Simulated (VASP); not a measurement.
# TaSiAs (P4/nmm) in VASP: notebook

Runs on TaSiAs. Level: r2SCAN. Tasks: single point.

All numbers are computed with VASP 6.6.1; they aren't measurements. Logs are shortened: lines on timing, memory, paths and dates and some standing lists are left out, and cuts for length are marked.

## Step 1: The cell of the first run

Symmetry: P4/nmm, No. 129, tetragonal system. Conventional cell: a = 3.440 Å, b = 3.440 Å, c = 7.724 Å, α = 90.00°, β = 90.00°, γ = 90.00°. Within 3.5 Å of Ta (site symmetry 4mm) lie 4 Si at 2.62 Å and 5 As at 2.65 to 2.73 Å and 4 Ta at 3.44 Å. Within 3.2 Å of Si (site symmetry -4m2) lie 4 Si at 2.43 Å and 4 Ta at 2.62 Å. Within 3.5 Å of As (site symmetry 4mm) lie 5 Ta at 2.65 to 2.73 Å and 8 As at 2.96 to 3.44 Å and 4 Si at 3.48 Å.

## Step 2: Single point, r2SCAN

Input file POSCAR:

```
TaSiAs
1.0
    3.4396834561      0.0000000000      0.0000000000
    0.0000000000      3.4396834561      0.0000000000
    0.0000000000      0.0000000000      7.7238047771
Ta Si As
2 2 2
Direct
    0.5000000000      0.0000000000      0.2560000000
    0.0000000000      0.5000000000      0.7440000000
    0.0000000000      0.0000000000      0.0000000000
    0.5000000000      0.5000000000      0.0000000000
    0.5000000000      0.0000000000      0.6090000000
    0.0000000000      0.5000000000      0.3910000000
```

Input file INCAR.step1:

```
  PREC = Accurate
  ENCUT = 520
  ISMEAR = -1
  SIGMA = 0.1
  LREAL = F
  LASPH = T
  NELM = 100
  NBANDS = 29
  GGA = PE
  ALGO = Normal
  EDIFF = 1E-4
  LWAVE = T
  LCHARG = F
```

Input file INCAR.step2:

```
  PREC = Accurate
  ENCUT = 520
  EDIFF = 1E-6
  ISMEAR = -1
  SIGMA = 0.1
  LREAL = F
  LASPH = T
  NELM = 100
  ALGO = Normal
  ISIF = 2
  LWAVE = F
  LCHARG = F
  METAGGA = R2SCAN
  LMIXTAU = T
  NBANDS = 29
  ISTART = 1
```

Input file KPOINTS:

```
regular mesh
0
Gamma
  7 7 3
```

Potentials or basis: VASP PAW PBE potentials, release 64 (Ta_pv, Si, As).

On the command line:

```bash
$ cat potpaw_PBE.64/Ta_pv/POTCAR potpaw_PBE.64/Si/POTCAR potpaw_PBE.64/As/POTCAR > POTCAR
$ cp INCAR.step1 INCAR
$ mpirun -np 1 vasp_std > vasp.out
$ cp INCAR.step2 INCAR
$ mpirun -np 1 vasp_std > vasp.out
```

OUTCAR:

```text
PREC = Accurate
   ENCUT = 520
   EDIFF = 1E-6
   ISMEAR = -1
   LREAL = F
   LASPH = T
   NELM = 100
   ISIF = 2
   METAGGA = R2SCAN
   ISTART = 1

 ion  position               nearest neighbor table
   1  0.500  0.000  0.256-   3 2.62   4 2.62   4 2.62   3 2.62   6 2.65   6 2.65   6 2.65   6 2.65
                             5 2.73
   2  0.000  0.500  0.744-   3 2.62   4 2.62   3 2.62   4 2.62   5 2.65   5 2.65   5 2.65   5 2.65
                             6 2.73
   3  0.000  0.000  0.000-   4 2.43   4 2.43   4 2.43   4 2.43   2 2.62   1 2.62   1 2.62   2 2.62

   4  0.500  0.500  0.000-   3 2.43   3 2.43   3 2.43   3 2.43   2 2.62   2 2.62   1 2.62   1 2.62

   5  0.500  0.000  0.609-   2 2.65   2 2.65   2 2.65   2 2.65   1 2.73
   6  0.000  0.500  0.391-   1 2.65   1 2.65   1 2.65   1 2.65   2 2.73

  LATTYP: Found a simple tetragonal cell.
 ALAT       =     3.4396834561
 C/A-ratio  =     2.2454987140

  Lattice vectors:

 A1 = (   3.4396834561,   0.0000000000,   0.0000000000)
 A2 = (   0.0000000000,   3.4396834561,   0.0000000000)
 A3 = (   0.0000000000,   0.0000000000,   7.7238047771)

Analysis of symmetry for initial positions (statically):
=====================================================================
 Subroutine PRICEL returns:
 Original cell was already a primitive cell.

 Routine SETGRP: Setting up the symmetry group for a
 simple tetragonal supercell.

 Subroutine GETGRP returns: Found 16 space group operations
 (whereof  8 operations were pure point group operations)
 out of a pool of 16 trial point group operations.

The static configuration has the point symmetry D_2d.
 The point group associated with its full space group is D_4h.

Analysis of symmetry for dynamics (positions and initial velocities):
=====================================================================
 Subroutine PRICEL returns:
 Original cell was already a primitive cell.

 Routine SETGRP: Setting up the symmetry group for a
 simple tetragonal supercell.

 Subroutine GETGRP returns: Found 16 space group operations
 (whereof  8 operations were pure point group operations)
 out of a pool of 16 trial point group operations.

The dynamic configuration has the point symmetry D_2d.
 The point group associated with its full space group is D_4h.

 Subroutine INISYM returns: Found 16 space group operations
 (whereof  8 operations are pure point group operations),
 and found     1 'primitive' translations

----------------------------------------------------------------------------------------

[... 98 lines left out ...]
   NSW    =      0    number of steps for IOM
   IBRION =     -1    ionic relax: 0-MD 1-quasi-New 2-CG
   NFREE  =      0    steps in history (QN), initial steepest desc. (CG)
   ISIF   =      2    stress and relaxation
   ISYM   =      2    0-nonsym 1-usesym 2-fastsym
   POTIM  = 0.5000    time-step for ionic-motion
   TEBEG  =    0.0;   TEEND  =   0.0 temperature during run
   PSTRESS=    0.0 pullay stress
   NELECT =      40.0000    total number of electrons
   NUPDOWN=      -1.0000    fix difference up-down
   EMIN   =  10.00;   EMAX   =-10.00  energy-range for DOS
   EFERMI =   0.00;   METHOD = LEGACY
   ISMEAR =    -1;   SIGMA  =   0.10  broadening in eV -4-tet -1-fermi 0-gaus
   EFERMI_NEDOS =   21; number of points for ismear=-14 and -15
   IALGO  =     38    algorithm
   IMIX   =      4    mixing-type and parameters
     AMIX     =   0.40;   BMIX     =  1.00
     AMIX_MAG =   1.60;   BMIX_MAG =  1.00
  volume/ion in A,a.u.               =      15.23       102.78
  Fermi-wavevector in a.u.,A,eV,Ry     =   1.243003  2.348935 21.021760  1.545056
  Thomas-Fermi vector in A             =   2.377333
   LORBIT       =      0    0 simple, 1 ext, 2 COOP (PROOUT), +10 PAW based schemes
   METAGGA = R2SCAN    functional components
   LHFCALC =     F    Hartree Fock is set to
   AEXX    =    0.0000 exact exchange contribution
   IVDW    =     0    specifies the selected vdW correction
   LEPSILON=     F    determine dielectric tensor
   LRPA    =     F    only Hartree local field effects (RPA)
 non-spin polarized calculation
  energy-cutoff  :      520.00
  volume of cell :       91.38
 maximum number of plane-waves:      2475
 NGX is ok and might be reduce to    28
   NGX = 13   NGY = 13   NGZ = 29

 number of electron      40.0000001 magnetization

 Free energy of the ion-electron system (eV)
  ---------------------------------------------------
  ext. energy  EPLUGINS =         0.00000000
  ---------------------------------------------------
  free energy    TOTEN  =      -147.24052614 eV

  energy without entropy =     -147.20601704  energy(sigma->0) =     -147.22327159

 E-fermi :   8.7550     XC(G=0): -12.8248

 val. band max:        8.7057939998   @ k =   0.2857   0.0000   0.3333
 cond. band min:       8.8541601162   @ k =   0.0000   0.0000   0.3333
 fundamental gap:      0.1483661164
 Fermi energy:         8.7549924345

 k-point     1 :       0.0000    0.0000    0.0000
  band No.  band energies     occupation
      1     -27.1960      2.00000
      2     -27.1610      2.00000
      3     -27.1466      2.00000
      4     -27.1466      2.00000
      5     -27.1430      2.00000
      6     -27.1430      2.00000
[... 629 lines left out ...]
     28      13.5154      0.00000
     29      14.3069      0.00000

------------------------ aborting loop because EDIFF is reached ----------------------------------------

  FORCE on cell =-STRESS in cart. coord.  units (eV):
  Direction    XX          YY          ZZ          XY          YZ          ZX
  --------------------------------------------------------------------------------------
  -------------------------------------------------------------------------------------
  Total        5.9205624      5.9205624      6.5776460      0.0000000      0.0000000      0.0000000
  in kB      103.8018994    103.8018994    115.3221771      0.0000000      0.0000000      0.0000000
  external PRESSURE =     107.6419919 kB  Pullay stress =       0.0000000 kB

 VOLUME and BASIS-vectors are now :
 -----------------------------------------------------------------------------
  energy-cutoff  :      520.00
  volume of cell :       91.38
      direct lattice vectors                 reciprocal lattice vectors
     3.439683456  0.000000000  0.000000000     0.290724426  0.000000000  0.000000000
     0.000000000  3.439683456  0.000000000     0.000000000  0.290724426  0.000000000
     0.000000000  0.000000000  7.723804777     0.000000000  0.000000000  0.129469870

 POSITION                                       TOTAL-FORCE (eV/Angst)
 -----------------------------------------------------------------------------------
      1.71984      0.00000      1.97729         0.000000      0.000000     -0.115731
      0.00000      1.71984      5.74651        -0.000000      0.000000      0.115731
      0.00000      0.00000      0.00000        -0.000000      0.000000     -0.000000
      1.71984      1.71984      0.00000        -0.000000      0.000000     -0.000000
      1.71984      0.00000      4.70380         0.000000      0.000000      0.092142
      0.00000      1.71984      3.02001        -0.000000     -0.000000     -0.092142
 -----------------------------------------------------------------------------------
    total drift:                                0.000000      0.000000      0.000000

  FREE ENERGIE OF THE ION-ELECTRON SYSTEM (eV)
  ---------------------------------------------------
  free  energy   TOTEN  =      -147.2405261411 eV

  energy  without entropy=     -147.2060170372  energy(sigma->0) =     -147.22327159
```

OUTCAR.step1:

```text
PREC = Accurate
   ENCUT = 520
   ISMEAR = -1
   LREAL = F
   LASPH = T
[... 875 lines left out ...]
      0.00000      0.00000      0.00000        -0.000000      0.000000      0.000000
      1.71984      1.71984      0.00000         0.000000      0.000000      0.000000
      1.71984      0.00000      4.70380        -0.000000     -0.000000      0.008743
      0.00000      1.71984      3.02001        -0.000000      0.000000     -0.008743
 -----------------------------------------------------------------------------------
    total drift:                               -0.000000      0.000000      0.000000

  FREE ENERGIE OF THE ION-ELECTRON SYSTEM (eV)
  ---------------------------------------------------
  free  energy   TOTEN  =       -46.6490254478 eV

  energy  without entropy=      -46.6126196034  energy(sigma->0) =      -46.63082253
```

It took 2 min on 1 thread of Intel Xeon Platinum 8488C (Sapphire Rapids), shared host; peak memory 0.24 GiB.

What came out:

```
Free energy            : -147.2405 eV
Pressure               : 10.8 GPa
Largest force          : 0.116 eV/Å
Band gap on the k mesh : zero (bands 20 and 21 overlap by 0.26 eV)
```

Forces in eV/Å, atoms in the order of the input:
```
Ta   0.000  0.000 -0.116
Ta   0.000  0.000  0.116
Si   0.000  0.000  0.000
Si   0.000  0.000  0.000
As   0.000  0.000  0.092
As   0.000  0.000 -0.092
```

Stress tensor (GPa, compression positive):
```
10.38  0.00  0.00
 0.00 10.38  0.00
 0.00  0.00 11.53
```

Levels at points of the mesh, in eV from the Fermi level:
```tsv
k point	band 18	band 19	band 20	band 21	band 22	band 23
(0.00, 0.00, 0.00)	-1.11	-0.55	-0.55	0.46	1.18	1.47
```

Caveat: the cell stands under pressure; the PAW data sets were made with another functional, which shifts forces and pressure a little; spin-orbit coupling is left out, which moves the levels of the heavy elements.

## Step 3: Single point, r2SCAN

This run uses another cell than the first one, of 15.71 Å³/atom.

POSCAR: that of step 2 with these lines changed.

```diff
@@ -2,5 +2,5 @@
 1.0
-    3.4396834561      0.0000000000      0.0000000000
-    0.0000000000      3.4396834561      0.0000000000
-    0.0000000000      0.0000000000      7.7238047771
+    3.4755160709      0.0000000000      0.0000000000
+    0.0000000000      3.4755160709      0.0000000000
+    0.0000000000      0.0000000000      7.8042668675
 Ta Si As
```

Input file INCAR.step1:

```
PREC = Accurate ; ENCUT = 520
ISMEAR = -1 ; SIGMA = 0.1
LREAL = False ; LASPH = True
NELM = 80 ; NBANDS = 29
GGA = PE ; ALGO = Normal
EDIFF = 1E-4 ; LWAVE = True
LCHARG = False
```

Input file INCAR.step2:

```
PREC = Accurate ; ENCUT = 520
EDIFF = 1E-7 ; ISMEAR = -1
SIGMA = 0.1 ; LREAL = False
LASPH = True ; NELM = 80
ALGO = Normal ; ISIF = 2
LWAVE = False ; LCHARG = False
METAGGA = R2SCAN ; LMIXTAU = True
NBANDS = 29 ; ISTART = 1
```

Input file KPOINTS:

```
Automatic mesh
0
Gamma
  7 7 3
```

Potentials or basis: VASP PAW PBE potentials, release 64 (Ta_pv, Si, As).

On the command line:

```bash
$ cat potpaw_PBE.64/Ta_pv/POTCAR potpaw_PBE.64/Si/POTCAR potpaw_PBE.64/As/POTCAR > POTCAR
$ cp INCAR.step1 INCAR
$ mpirun -np 1 vasp_std > vasp.out
$ cp INCAR.step2 INCAR
$ mpirun -np 1 vasp_std > vasp.out
```

It took 2.3 min on 1 thread of Intel Xeon Platinum 8488C (Sapphire Rapids), shared host; peak memory 0.24 GiB.

The run converged. Its results:

* Free energy: -147.3756 eV
* Pressure: 4.4 GPa
* Largest force: 0.162 eV/Å
* Band gap on the k mesh: zero (bands 20 and 21 overlap by 0.22 eV)

Forces in eV/Å, atoms in the order of the input:
```
Ta   0.000  0.000 -0.149
Ta   0.000  0.000  0.149
Si   0.000  0.000  0.000
Si   0.000  0.000  0.000
As   0.000  0.000  0.162
As   0.000  0.000 -0.162
```

Stress tensor (GPa, compression positive):
```
4.22 0.00 0.00
0.00 4.22 0.00
0.00 0.00 4.69
```

Levels at points of the mesh, in eV from the Fermi level:
```
           k point  band 18  band 19  band 20  band 21  band 22  band 23
(0.00, 0.00, 0.00)    -1.01    -0.53    -0.53     0.35     1.15     1.42
```

Caveat: the cell stands under pressure; the PAW data sets were made with another functional, which shifts forces and pressure a little; spin-orbit coupling is left out, which moves the levels of the heavy elements.

## Step 4: Single point, r2SCAN

This run uses another cell than the first one, of 16.19 Å³/atom.

POSCAR: that of step 3 with these lines changed.

```diff
@@ -2,5 +2,5 @@
 1.0
-    3.4755160709      0.0000000000      0.0000000000
-    0.0000000000      3.4755160709      0.0000000000
-    0.0000000000      0.0000000000      7.8042668675
+    3.5106246701      0.0000000000      0.0000000000
+    0.0000000000      3.5106246701      0.0000000000
+    0.0000000000      0.0000000000      7.8831031818
 Ta Si As
```

Input file INCAR.step1:

```
PREC = Accurate
ENCUT = 520
ISMEAR = -1
SIGMA = 0.1
LREAL = False
LASPH = True
NELM = 80
NBANDS = 29
GGA = PE
ALGO = Normal
EDIFF = 1E-4
LWAVE = True
LCHARG = False
```

Input file INCAR.step2:

```
PREC = Accurate
ENCUT = 520
EDIFF = 1E-6
ISMEAR = -1
SIGMA = 0.1
LREAL = False
LASPH = True
NELM = 80
ALGO = Normal
ISIF = 2
LWAVE = False
LCHARG = False
METAGGA = R2SCAN
LMIXTAU = True
NBANDS = 29
ISTART = 1
```

KPOINTS is that of step 3.

On the command line:

```bash
$ cat potpaw_PBE.64/Ta_pv/POTCAR potpaw_PBE.64/Si/POTCAR potpaw_PBE.64/As/POTCAR > POTCAR
$ cp INCAR.step1 INCAR
$ mpirun -np 1 vasp_std > vasp.out
$ cp INCAR.step2 INCAR
$ mpirun -np 1 vasp_std > vasp.out
```

Wall time 2 min (1 thread of Intel Xeon Platinum 8488C (Sapphire Rapids), shared host); peak memory 0.25 GiB.

The run converged. Its results:

* Free energy: -147.4043 eV
* Pressure: -1.1 GPa
* Largest force: 0.226 eV/Å
* Band gap on the k mesh: zero (bands 20 and 21 overlap by 0.18 eV)

Forces in eV/Å, atoms in the order of the input:
```
Ta   0.000  0.000 -0.181
Ta   0.000  0.000  0.181
Si   0.000  0.000  0.000
Si   0.000  0.000  0.000
As   0.000  0.000  0.226
As   0.000  0.000 -0.226
```

Stress tensor (GPa, compression positive):
```
-1.02  0.00  0.00
 0.00 -1.02  0.00
 0.00  0.00 -1.15
```

Levels at points of the mesh, in eV from the Fermi level:
| k point | band 16 | band 17 | band 18 | band 19 | band 20 | band 21 | band 22 | band 23 | band 24 | band 25 |
| --- | --- | --- | --- | --- | --- | --- | --- | --- | --- | --- |
| (0.00, 0.00, 0.00) | -2.52 | -2.52 | -0.92 | -0.52 | -0.52 | 0.26 | 1.11 | 1.36 | 1.54 | 1.87 |

Caveat: the PAW data sets were made with another functional, which shifts forces and pressure a little; spin-orbit coupling is left out, which moves the levels of the heavy elements.

## Step 5: Overview

```csv
cell,gap on the mesh (eV),pressure (GPa),largest force (eV/Å)
"a = 3.440, b = 3.440, c = 7.724 Å, 6 atoms",none,10.8,0.12
"a = 3.476, b = 3.476, c = 7.804 Å, 6 atoms",none,4.4,0.16
"a = 3.511, b = 3.511, c = 7.883 Å, 6 atoms",none,-1.1,0.23
```

Alike in all rows: task single point; level r2SCAN; potentials or basis VASP PAW PBE potentials, release 64 (Ta_pv, Si, As); no spin polarisation; k mesh 7 × 7 × 3; cutoff (eV) 520; smearing fermi-dirac 0.1 eV.

Caveats: the PAW data sets were made with another functional, which shifts forces and pressure a little; spin-orbit coupling is left out, which moves the levels of the heavy elements; the cell stands under pressure (at least some runs).

Absolute energies hang on the potentials; compare differences alone.

The gap in the log of VASP goes by the Fermi energy; the results here count the filled bands.